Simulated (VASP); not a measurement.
Input of a VASP 6.6.1 run:

File INCAR:

```
PREC = Accurate
ENCUT = 500
EDIFF = 1E-6
ISMEAR = 1
SIGMA = 0.1
LREAL = False
LASPH = True
NELM = 120
ALGO = Normal
ISIF = 2
LWAVE = False
LCHARG = False
GGA = PS
NBANDS = 28
GGA_COMPAT = False
```

File KPOINTS:

```
regular mesh
0
Gamma
  4 4 4
```

File POSCAR:

```
Ba3Sr
1.0
    0.0000000000      4.8524034302      4.8524034302
    4.8524034302      0.0000000000      4.8524034302
    4.8524034302      4.8524034302      0.0000000000
Ba Sr
3 1
Direct
    0.2500000000      0.2500000000      0.2500000000
    0.7500000000      0.7500000000      0.7500000000
    0.5000000000      0.5000000000      0.5000000000
    0.0000000000      0.0000000000      0.0000000000
```

Potentials or basis: VASP PAW PBE potentials, release 64 (Ba_sv, Sr_sv).

Launch:

```sh
$ cat potpaw_PBE.64/Ba_sv/POTCAR potpaw_PBE.64/Sr_sv/POTCAR > POTCAR
$ mpirun -np 1 vasp_std > vasp.out
```

Question: Predict the band gap on the k mesh.

Answer: Zero (bands 20 and 21 overlap by 0.46 eV).

Question: What does it give for the pressure?

Answer: 0.0 GPa.

Caveat: the PAW data sets were made with another functional, which shifts forces and pressure a little; spin-orbit coupling is left out, which moves the levels of the heavy elements.

Time and hardware: the PBEsol single point behind this (4 atoms in its input) took 29 s on one MPI rank of Intel Xeon 6975P-C (Granite Rapids). The host was shared, so the time is rough.
